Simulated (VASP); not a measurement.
# KCdN3O6 (R3) in VASP: further runs

One crystal, KCdN3O6, is run at these levels: PBEsol+D3, PBE+MBD; tasks: density of states, band structure.

Everything below comes from runs of VASP 6.6.1. Logs are shortened: lines on timing, memory, paths and dates and some standing lists are left out, and cuts for length are marked.

**1. The structure**

It takes space group R3 (No. 146, trigonal). Conventional cell: a = 7.589 Å, b = 7.589 Å, c = 9.128 Å, α = 90.00°, β = 90.00°, γ = 120.00°. Cd (site symmetry 3) is surrounded by 3 N at 2.44 Å and 6 O at 2.49 to 2.57 Å. K (site symmetry 3) is surrounded by 12 O at 2.99 to 3.30 Å. O (site symmetry 1) is surrounded by 1 N at 1.24 Å. O (site symmetry 1) is surrounded by 1 N at 1.23 Å. N (site symmetry 1) is surrounded by 2 O at 1.23 to 1.24 Å.

**2. Density of states, PBEsol+D3**

Input file POSCAR:

```
KCdN3O6
1.0
    3.7943500000      2.1906689939      3.0428333333
   -3.7943500000      2.1906689939      3.0428333333
    0.0000000000     -4.3813379878      3.0428333333
Cd K O N
1 1 6 3
Direct
    0.1096000000      0.1096000000      0.1096000000
    0.6396000000      0.6396000000      0.6396000000
    0.1658000000      0.6846000000      0.3232000000
    0.6846000000      0.3232000000      0.1658000000
    0.3232000000      0.1658000000      0.6846000000
    0.1642000000      0.6814000000      0.9275000000
    0.6814000000      0.9275000000      0.1642000000
    0.9275000000      0.1642000000      0.6814000000
    0.1746000000      0.5631000000      0.1245000000
    0.5631000000      0.1245000000      0.1746000000
    0.1245000000      0.1746000000      0.5631000000
```

Input file INCAR.step1:

```
SYSTEM = KCdN3O6
PREC = Accurate
ENCUT = 520
EDIFF = 1E-6
ISMEAR = 2
SIGMA = 0.3
LREAL = .False.
LASPH = .True.
NELM = 60
ALGO = Normal
ISIF = 2
LWAVE = .False.
LCHARG = .True.
GGA = PS
IVDW = 11
NBANDS = 47
```

Input file KPOINTS.step1:

```
Automatic mesh
0
Gamma
  5 5 5
  0 0 0
```

Input file INCAR.step2:

```
SYSTEM = KCdN3O6
PREC = Accurate
ENCUT = 520
EDIFF = 1E-6
ISMEAR = -5
SIGMA = 0.3
LREAL = .False.
LASPH = .True.
NELM = 60
ALGO = Normal
ISIF = 2
LWAVE = .False.
LCHARG = .False.
GGA = PS
IVDW = 11
LORBIT = 11
NBANDS = 47
NEDOS = 1001
ICHARG = 11
```

Input file KPOINTS.step2:

```
Automatic mesh
0
Gamma
  8 8 8
  0 0 0
```

Potentials or basis: VASP PAW PBE potentials, release 64 (Cd, K_sv, O, N).

Launch:

```console
cat potpaw_PBE.64/Cd/POTCAR potpaw_PBE.64/K_sv/POTCAR potpaw_PBE.64/O/POTCAR potpaw_PBE.64/N/POTCAR > POTCAR
cp INCAR.step1 INCAR
cp KPOINTS.step1 KPOINTS
mpirun -np 1 vasp_std > vasp.out
cp INCAR.step2 INCAR
cp KPOINTS.step2 KPOINTS
mpirun -np 1 vasp_std > vasp.out
```

OUTCAR:

```text
SYSTEM = KCdN3O6
   PREC = Accurate
   ENCUT = 520
   EDIFF = 1E-6
   ISMEAR = -5
   LREAL = .False.
   LASPH = .True.
   NELM = 60
   ISIF = 2
   GGA = PS
   IVDW = 11
   LORBIT = 11
   ICHARG = 11
 IVDW          = 11

 ion  position               nearest neighbor table
   1  0.110  0.110  0.110-  10 2.44   9 2.44  11 2.44   6 2.49   7 2.49   8 2.49   4 2.57   3 2.57
                             5 2.57
   2  0.640  0.640  0.640-
   3  0.166  0.685  0.323-   9 1.24   1 2.57
   4  0.685  0.323  0.166-  10 1.24   1 2.57
   5  0.323  0.166  0.685-  11 1.24   1 2.57
   6  0.164  0.681  0.928-   9 1.23   1 2.49
   7  0.681  0.928  0.164-  10 1.23   1 2.49
   8  0.928  0.164  0.681-  11 1.23   1 2.49
   9  0.175  0.563  0.124-   6 1.23   3 1.24   1 2.44
  10  0.563  0.124  0.175-   7 1.23   4 1.24   1 2.44
  11  0.124  0.175  0.563-   8 1.23   5 1.24   1 2.44

  LATTYP: Found a trigonal (rhomboedric) cell.
 ALAT       =     5.3343188185
 COS(alpha) =    -0.0119215286

  Lattice vectors:

 A1 = (   3.7943500000,   2.1906689939,   3.0428333333)
 A2 = (  -3.7943500000,   2.1906689939,   3.0428333333)
 A3 = (   0.0000000000,  -4.3813379878,   3.0428333333)

Analysis of symmetry for initial positions (statically):
=====================================================================
 Subroutine PRICEL returns:
 Original cell was already a primitive cell.

 Routine SETGRP: Setting up the symmetry group for a
 trigonal (rhombohedral) supercell.

 Subroutine GETGRP returns: Found  3 space group operations
 (whereof  3 operations were pure point group operations)
 out of a pool of 12 trial point group operations.

The static configuration has the point symmetry C_3 .

Analysis of symmetry for dynamics (positions and initial velocities):
=====================================================================
 Subroutine PRICEL returns:
 Original cell was already a primitive cell.

 Routine SETGRP: Setting up the symmetry group for a
 trigonal (rhombohedral) supercell.

 Subroutine GETGRP returns: Found  3 space group operations
 (whereof  3 operations were pure point group operations)
 out of a pool of 12 trial point group operations.

The dynamic configuration has the point symmetry C_3 .

 Subroutine INISYM returns: Found  3 space group operations
 (whereof  3 operations are pure point group operations),
 and found     1 'primitive' translations

----------------------------------------------------------------------------------------

                                     Primitive cell

  volume of cell :     151.7552

  direct lattice vectors                    reciprocal lattice vectors
     3.794350000  2.190668994  3.042833333     0.131774876  0.076080260  0.109547023
    -3.794350000  2.190668994  3.042833333    -0.131774876  0.076080260  0.109547023
     0.000000000 -4.381337988  3.042833333     0.000000000 -0.152160520  0.109547023

  length of vectors
     5.334318819  5.334318819  5.334318819     0.187492331  0.187492331  0.187492331

  position of ions in fractional coordinates (direct lattice)
     0.109600000  0.109600000  0.109600000
     0.639600000  0.639600000  0.639600000
     0.165800000  0.684600000  0.323200000
     0.684600000  0.323200000  0.165800000
     0.323200000  0.165800000  0.684600000
     0.164200000  0.681400000  0.927500000
     0.681400000  0.927500000  0.164200000
     0.927500000  0.164200000  0.681400000
     0.174600000  0.563100000  0.124500000
     0.563100000  0.124500000  0.174600000
     0.124500000  0.174600000  0.563100000

  ion indices of the primitive-cell ions
   primitive index   ion index
                 1           1
                 2           2
                 3           3
                 4           4
                 5           5
                 6           6
                 7           7
                 8           8
                 9           9
                10          10
                11          11

----------------------------------------------------------------------------------------

 KPOINTS: Automatic mesh

Automatic generation of k-mesh.
 Grid dimensions read from file:
 generate k-points for:    8    8    8

 Generating k-lattice:

  Cartesian coordinates                     Fractional coordinates (reciprocal lattice)
     0.016471859  0.009510033  0.013693378     0.125000000  0.000000000  0.000000000
    -0.016471859  0.009510033  0.013693378     0.000000000  0.125000000  0.000000000
     0.000000000 -0.019020065  0.013693378     0.000000000  0.000000000  0.125000000

  Length of vectors
     0.023436541  0.023436541  0.023436541

  Shift w.r.t. Gamma in fractional coordinates (k-lattice)
     0.000000000  0.000000000  0.000000000

 TETIRR: Found   1437 inequivalent tetrahedra from     3072

 Subroutine IBZKPT returns following result:
 ===========================================

 Found     90 irreducible k-points:

 Following reciprocal coordinates:
            Coordinates               Weight
  0.000000  0.000000  0.000000      1.000000
  0.125000 -0.000000  0.000000      6.000000
  0.250000 -0.000000  0.000000      6.000000
  0.375000 -0.000000  0.000000      6.000000
  0.500000 -0.000000  0.000000      3.000000
  0.125000  0.125000  0.000000      6.000000
[... 16 lines left out ...]
 -0.375000  0.250000 -0.000000      6.000000
  0.375000 -0.000000 -0.250000      6.000000
 [... further k-points ...]
   k-points           NKPTS =     90   k-points in BZ     NKDIM =     90   number of bands    NBANDS=     47
   number of dos      NEDOS =   1001   number of ions     NIONS =     11
   total plane-waves  NPLWV =  64000
   dimension x,y,z NGX =    40 NGY =   40 NGZ =   40
   dimension x,y,z NGXF=    80 NGYF=   80 NGZF=   80
   ions per type =               1   1   6   3
   NGX,Y,Z   is equivalent  to a cutoff of  12.47, 12.47, 12.47 a.u.
   NGXF,Y,Z  is equivalent  to a cutoff of  24.93, 24.93, 24.93 a.u.
 SYSTEM =  KCdN3O6
   PREC   = accura    normal or accurate (medium, high low for compatibility)
   ISTART =      0    job   : 0-new  1-cont  2-samecut
   ICHARG =     11    charge: 1-file 2-atom 10-const
   ISPIN  =      1    spin polarized calculation?
   LNONCOLLINEAR =      F non collinear calculations
   LSORBIT =      F    spin-orbit coupling
   LASPH  =      T    aspherical Exc in radial PAW
[... 14 lines left out ...]
   NUPDOWN=      -1.0000    fix difference up-down
   EMIN   =  10.00;   EMAX   =-10.00  energy-range for DOS
   EFERMI =   0.00;   METHOD = LEGACY
   ISMEAR =    -5;   SIGMA  =   0.30  broadening in eV -4-tet -1-fermi 0-gaus
   EFERMI_NEDOS =   21; number of points for ismear=-14 and -15
   IALGO  =     38    algorithm
   IMIX   =      4    mixing-type and parameters
     AMIX     =   0.40;   BMIX     =  1.00
     AMIX_MAG =   1.60;   BMIX_MAG =  1.00
  volume/ion in A,a.u.               =      13.80        93.10
  Fermi-wavevector in a.u.,A,eV,Ry     =   1.276844  2.412885 22.181991  1.630330
  Thomas-Fermi vector in A             =   2.409477
   LORBIT       =     11    0 simple, 1 ext, 2 COOP (PROOUT), +10 PAW based schemes
   GGA     = PS    functional components
   LHFCALC =     F    Hartree Fock is set to
   AEXX    =    0.0000 exact exchange contribution
   IVDW    =    11    specifies the selected vdW correction
   LEPSILON=     F    determine dielectric tensor
   LRPA    =     F    only Hartree local field effects (RPA)
 non-spin polarized calculation
 Fermi weights with tetrahedron method with Bloechl corrections
  energy-cutoff  :      520.00
  volume of cell :      151.76
 maximum number of plane-waves:      4107

 number of electron      71.9999991 magnetization

 Free energy of the ion-electron system (eV)
  ---------------------------------------------------
  ext. energy  EPLUGINS =         0.00000000
  ---------------------------------------------------
  free energy    TOTEN  =       -66.81983803 eV

  energy without entropy =      -66.81983803  energy(sigma->0) =      -66.81983803

 E-fermi :   0.6475     XC(G=0):  -9.3506

 val. band max:        0.6218239632   @ k =   0.1250  -0.0000   0.0000
 cond. band min:       2.8585883292   @ k =   0.5000  -0.0000   0.0000
 fundamental gap:      2.2367643660
 Fermi energy:         0.6475490509

 k-point     1 :       0.0000    0.0000    0.0000
  band No.  band energies     occupation
      1     -28.2979      2.00000
      2     -24.8850      2.00000
      3     -24.7339      2.00000
      4     -24.7339      2.00000
      5     -20.1500      2.00000
      6     -20.1500      2.00000
[... 39 lines left out ...]
     46       9.0054      0.00000
     47       9.4963      0.00000

 k-point     2 :       0.1250   -0.0000    0.0000
  band No.  band energies     occupation
      1     -28.2978      2.00000
      2     -24.8798      2.00000
      3     -24.7401      2.00000
      4     -24.7318      2.00000
      5     -20.1564      2.00000
      6     -20.1480      2.00000
[... 39 lines left out ...]
     46       9.0936      0.00000
     47       9.5853      0.00000

 k-point     3 :       0.2500   -0.0000    0.0000
  band No.  band energies     occupation
      1     -28.2974      2.00000
      2     -24.8655      2.00000
      3     -24.7534      2.00000
      4     -24.7305      2.00000
      5     -20.1652      2.00000
      6     -20.1474      2.00000
[... 39 lines left out ...]
     46       9.1834      0.00000
     47       9.5325      0.00000

 k-point     4 :       0.3750   -0.0000    0.0000
  band No.  band energies     occupation
      1     -28.2971      2.00000
      2     -24.8465      2.00000
      3     -24.7710      2.00000
      4     -24.7294      2.00000
      5     -20.1728      2.00000
      6     -20.1470      2.00000
[... 939 lines left out ...]
     46       9.2050      0.00000
     47       9.4364      0.00000

 k-point    23 :      -0.3750    0.2500   -0.0000
  band No.  band energies     occupation
      1     -28.2967      2.00000
      2     -24.8315      2.00000
      3     -24.7672      2.00000
      4     -24.7437      2.00000
      5     -20.1765      2.00000
      6     -20.1514      2.00000
[... 39 lines left out ...]
     46       9.3167      0.00000
     47       9.3731      0.00000

 k-point    24 :       0.3750   -0.0000   -0.2500
  band No.  band energies     occupation
      1     -28.2967      2.00000
      2     -24.8311      2.00000
      3     -24.7683      2.00000
      4     -24.7429      2.00000
      5     -20.1754      2.00000
      6     -20.1544      2.00000
[... 39 lines left out ...]
     46       9.1713      0.00000
     47       9.3866      0.00000

 [... further k-points ...]

------------------------ aborting loop because EDIFF is reached ----------------------------------------

 Edisp (eV)   -1.05626

 E8    (eV) :    -0.6881

  FORCE on cell =-STRESS in cart. coord.  units (eV):
  Direction    XX          YY          ZZ          XY          YZ          ZX
  --------------------------------------------------------------------------------------
  -------------------------------------------------------------------------------------
  Total       2.63277     2.63277     1.11970     0.00000     0.00000     0.00000
  in kB      27.79588    27.79588    11.82138     0.00000     0.00000     0.00000
  external pressure =       22.47 kB  Pullay stress =        0.00 kB

 VOLUME and BASIS-vectors are now :
 -----------------------------------------------------------------------------
  energy-cutoff  :      520.00
  volume of cell :      151.76
      direct lattice vectors                 reciprocal lattice vectors
     3.794350000  2.190668994  3.042833333     0.131774876  0.076080260  0.109547023
    -3.794350000  2.190668994  3.042833333    -0.131774876  0.076080260  0.109547023
     0.000000000 -4.381337988  3.042833333     0.000000000 -0.152160520  0.109547023

 POSITION                                       TOTAL-FORCE (eV/Angst)
 -----------------------------------------------------------------------------------
      0.00000      0.00000      1.00048        -0.000000     -0.000000      0.070382
      0.00000      0.00000      5.83859        -0.000000     -0.000000     -0.058926
     -1.96851      0.44690      3.57107        -0.414149     -0.504456      0.851100
      1.37128      1.48133      3.57107        -0.229798      0.610892      0.851100
      0.59723     -1.92823      3.57107         0.643946     -0.106435      0.851100
     -1.96244     -2.21126      5.39525        -0.800159      1.589911     -0.278415
     -0.93379      2.80515      5.39525         1.776983     -0.101997     -0.278415
      2.89623     -0.59389      5.39525        -0.976823     -1.487914     -0.278415
     -1.47410      1.07058      2.62353         1.114129     -1.051142     -0.576504
      1.66420      0.74132      2.62353        -1.467380     -0.439293     -0.576504
     -0.19010     -1.81190      2.62353         0.353251      1.490435     -0.576504
 -----------------------------------------------------------------------------------
    total drift:                                0.000001     -0.000001      0.001792

  FREE ENERGIE OF THE ION-ELECTRON SYSTEM (eV)
  ---------------------------------------------------
  free  energy   TOTEN  =       -67.8760978063 eV

  energy  without entropy=      -67.8760978063  energy(sigma->0) =      -67.87609781

 total charge

# of ion       s       p       d       tot
------------------------------------------
    1        0.331   0.228   9.628  10.187
    2        1.948   5.566   0.012   7.527
    3        1.593   3.483   0.000   5.076
    4        1.593   3.483   0.000   5.076
    5        1.593   3.483   0.000   5.076
    6        1.593   3.495   0.000   5.088
    7        1.593   3.495   0.000   5.088
    8        1.593   3.495   0.000   5.088
    9        1.280   2.508   0.000   3.788
   10        1.280   2.508   0.000   3.788
   11        1.280   2.508   0.000   3.788
--------------------------------------------------
tot         15.676  34.252   9.640  59.568
```

It took 5.1 min on 1 thread of AMD EPYC 9R45 (Zen 5), shared host; peak memory 0.59 GiB.

These settings aren't checked as converged: the numbers below hold their error.

What came out:

| Quantity | Value |
| --- | --- |
| Valence electrons inside the program's atomic spheres | Cd 10.19; K 7.53; O 5.08, 5.09; N 3.79 |
| Dispersion energy per atom | -0.096 eV |

Caveat: the standard files for N, O and F lose accuracy on very short bonds; the PAW data sets were made with another functional, which shifts forces and pressure a little.

**3. Band structure, PBE+MBD (atoms moved at random, drawn with an rms of 0.1 Å)**

Input file INCAR:

```
SYSTEM = KCdN3O6
PREC = Accurate
ENCUT = 520
EDIFF = 1E-6
ISMEAR = -1
SIGMA = 0.02
LREAL = .FALSE.
LASPH = .TRUE.
NELM = 100
ALGO = Fast
ISIF = 2
LWAVE = .FALSE.
LCHARG = .FALSE.
GGA = PE
IVDW = 202
NBANDS = 47
```

Input file KPOINTS:

```
regular mesh
0
G
  5 5 5
  0 0 0
```

Input file POSCAR:

```
KCdN3O6
1.0
    3.7943500000      2.1906689939      3.0428333333
   -3.7943500000      2.1906689939      3.0428333333
    0.0000000000     -4.3813379878      3.0428333333
Cd K O N
1 1 6 3
Direct
    0.0866390000      0.1206540000      0.1011470000
    0.6458660000      0.6433770000      0.6536400000
    0.1597530000      0.6625200000      0.3162950000
    0.6781950000      0.3146460000      0.1429950000
    0.3393240000      0.1608950000      0.6787330000
    0.1607500000      0.6769540000      0.9387990000
    0.6803220000      0.9131160000      0.1546160000
    0.9177940000      0.1716610000      0.6734620000
    0.1908600000      0.5841250000      0.1154540000
    0.5577360000      0.1163230000      0.1753420000
    0.1216730000      0.1704610000      0.5700140000
```

Input file KPOINTS_OPT:

```
path GPZQGFP1Q1LZ
10
line-mode
reciprocal
 0.0000000000  0.0000000000  0.0000000000  G
 0.4941094599 -0.5058905401  0.4941094599  P

 0.4941094599 -0.5058905401  0.4941094599  P
 0.5000000000 -0.5000000000  0.5000000000  Z

 0.5000000000 -0.5000000000  0.5000000000  Z
 0.4882189199  0.4882189199  0.4882189199  Q

 0.4882189199  0.4882189199  0.4882189199  Q
 0.0000000000  0.0000000000  0.0000000000  G

 0.0000000000  0.0000000000  0.0000000000  G
 0.5000000000 -0.5000000000  0.0000000000  F

 0.5000000000 -0.5000000000  0.0000000000  F
 0.5058905401 -0.4941094599 -0.4941094599  P1

 0.5058905401 -0.4941094599 -0.4941094599  P1
 0.5117810801 -0.4882189199 -0.4882189199  Q1

 0.5117810801 -0.4882189199 -0.4882189199  Q1
 0.5000000000  0.0000000000  0.0000000000  L

 0.5000000000  0.0000000000  0.0000000000  L
 0.5000000000 -0.5000000000  0.5000000000  Z
```

Potentials or basis: VASP PAW PBE potentials, release 64 (Cd, K_sv, O, N).

Launch:

```console
cat potpaw_PBE.64/Cd/POTCAR potpaw_PBE.64/K_sv/POTCAR potpaw_PBE.64/O/POTCAR potpaw_PBE.64/N/POTCAR > POTCAR
mpirun -np 1 vasp_std > vasp.out
```

Run time: 10 min. Hardware: 1 thread of AMD EPYC 9R45 (Zen 5), shared host; peak memory 0.69 GiB.

It converged, with:

```
Free energy                : -63.0976 eV
Pressure                   : 10.0 GPa
Largest force              : 20.777 eV/Å
Band gap on the k mesh     : 1.16 eV, indirect (least direct gap 1.30 eV)
Band gap along the path    : 1.21 eV, indirect (least direct gap 1.30 eV)
Hirshfeld charges          : Cd +0.41; K +0.24; O -0.16, -0.15, -0.17, -0.12, -0.18, -0.13; N +0.09, +0.08 e
Dispersion energy per atom : -0.192 eV
```

Forces on the atoms (eV/Å):
```
Cd    0.436  -0.158   0.712
K    -0.075   0.053  -0.085
O    -4.130  -5.042   6.586
O    -0.172   0.269   0.765
O    -1.651  -1.614  -0.880
O    -9.716  17.561  -5.375
O    -0.095  -0.125   0.119
O    -0.404  -2.266   0.877
N    13.837 -12.639  -1.395
N    -0.019  -0.366  -0.934
N     1.990   4.327  -0.391
```

Stress tensor (GPa, compression positive):
```
  4.63  -5.12  -1.27
 -5.12  21.72 -11.14
 -1.27 -11.14   3.73
```

Levels at the corners of the path, in eV from the valence-band top:
```tsv
point	band 34	band 35	band 36	band 37	band 38	band 39
Γ	-2.50	-0.82	0.00	1.30	1.39	2.75
P	-1.86	-1.42	-0.41	1.29	1.44	2.48
P	-1.86	-1.42	-0.41	1.29	1.44	2.48
Z	-1.86	-1.42	-0.41	1.29	1.44	2.48
Z	-1.86	-1.42	-0.41	1.29	1.44	2.48
Q	-1.86	-1.42	-0.41	1.29	1.44	2.49
Q	-1.86	-1.42	-0.41	1.29	1.44	2.49
Γ	-2.50	-0.82	0.00	1.30	1.39	2.75
Γ	-2.50	-0.82	0.00	1.30	1.39	2.75
F	-2.23	-1.61	-0.42	1.35	1.44	2.59
F	-2.23	-1.61	-0.42	1.35	1.44	2.59
P1	-1.86	-1.42	-0.41	1.29	1.44	2.48
P1	-1.86	-1.42	-0.41	1.29	1.44	2.48
Q1	-1.86	-1.42	-0.41	1.29	1.44	2.49
Q1	-1.86	-1.42	-0.41	1.29	1.44	2.49
L	-2.48	-1.98	-0.06	1.32	1.42	2.55
L	-2.48	-1.98	-0.06	1.32	1.42	2.55
Z	-1.86	-1.42	-0.41	1.29	1.44	2.48
```

Caveat: the standard files for N, O and F lose accuracy on very short bonds.

**4. For comparison**

An earlier run on the cell as given: functional PBE; potentials or basis VASP PAW PBE potentials, release 64 (Cd, K_sv, O, N); cutoff 520 eV; k mesh 5 × 5 × 5; occupations fermi-dirac, width 0.05 eV; no spin polarisation.

- Pressure: 6.6 GPa
- Largest force: 2.144 eV/Å
- Band gap on the k mesh: 2.29 eV, indirect (least direct gap 2.30 eV)
